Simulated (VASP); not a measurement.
# ZrC: electronic free energy of the static lattice less the lowest against volume, fitted and tested on a withheld row

The database entry behind the starting cell differs from later determinations by our own check (an axis about 0.7 % long against later determinations), so it need not match the best structure at ambient conditions.

System: ZrC, 1 Zr and 1 C in the cell, space group Fm-3m. From the study “ZrC with r2SCAN + rVV10: from relaxation to properties”.

Method: r2SCAN with rVV10; plane waves and PAW (Zr_sv, C) (VASP 6.6.1). Settings shared by all rows: PAW datasets (Zr_sv, C), PAW release PBE 64, 10×10×10 k-mesh, ENCUT 520 eV, ISMEAR 0, SIGMA 0.05 eV. Spin-orbit coupling is left out; it would split some degenerate bands. Modes at Γ alone can't show that the crystal is stable at other wave vectors. No search among competing phases was made, and a listed structure need not be the one stable at ambient conditions. All values are for a static lattice at zero temperature.

Each row is one run; the cell is scaled evenly and the fractional positions agree within 0.0002.

Computed values, one withheld:

```
volume (Å³/atom)  electronic free energy of the static lattice less the lowest (meV/atom)
          12.248                                                                    37.71
          12.509                                                                    16.21
          12.769                                                                        ?
           13.03                                                                     0.00
           13.29                                                                     3.58
          13.551                                                                    14.00
          13.812                                                                    30.62
```

Q: What electronic free energy of the static lattice less the lowest should the row at volume = 12.769 Å³/atom hold? Fit a suitable law to the other rows.

**Law.** Energy against volume follows the Birch–Murnaghan form, which is a polynomial in the Eulerian strain: third order, a cubic in t = (V/13.03)^(−2/3) − 1. In symbols, E = c0 + c1 t + c2 t² + c3 t³, with electronic free energy of the static lattice less the lowest in meV/atom.

**Fit.** Least squares on 6 rows gives c0 = 0.0043287, c1 = 3.9897, c2 = 21170.7 and c3 = -369.177.

```
volume (Å³/atom)          t  computed     fit  computed − fit
          12.248   0.042124     37.71  37.711          -0.001
          12.509   0.027577     16.21  16.207           0.003
           13.03          0      0.00   0.004          -0.004
           13.29  -0.013085      3.58   3.578           0.002
          13.551  -0.025799     14.00  13.998           0.002
          13.812   -0.03811     30.62  30.621          -0.001
```

The slope vanishes at t = -9.42e-5, so the minimum lies at V = 13.03 × (1 + t)^(−3/2) = 13.03 Å³/atom. There B = V d²E/dV² = (4/9)(1 + t)² (d²E/dt²) / V = 231 GPa.

**Prediction.** At volume = 12.769 Å³/atom, t = 0.013581, so the law predicts 3.962 meV/atom. The computed value is 3.95 meV/atom, 0.012 below the prediction. The row lies between fitted rows, so this is an interpolation. The miss is 5 times the rms residual of the fit, 0.002.

Measured cost of this study's runs, whether or not they are used above (VASP, SCF, r2SCAN+rVV10, ZrC, 2 atoms, k-mesh 10×10×10, cutoff 520 eV): 7 runs, 47 to 76 s each, on 2 MPI ranks of AMD EPYC 7R43 (Zen 3), shared host.

[Lines on the potential files, build, host, timing and source positions are cut from VASP's logs without a mark.]

[Logs are printed without paths, hosts, clocks, repeated set-up lines and the standing remarks that a program may print on its own settings, such as how far it seeks lower states.]

[Hosts, paths, dates, database ids (printed as entryN), source tags and the programs' standing remarks are cut or masked in the printed files.]

[A measured line is paired with the nearest computed mode of its activity, which favours agreement.]

[In band tables of VASP the shares of atoms and orbitals are scaled to a sum of 1 inside the atoms' spheres.]
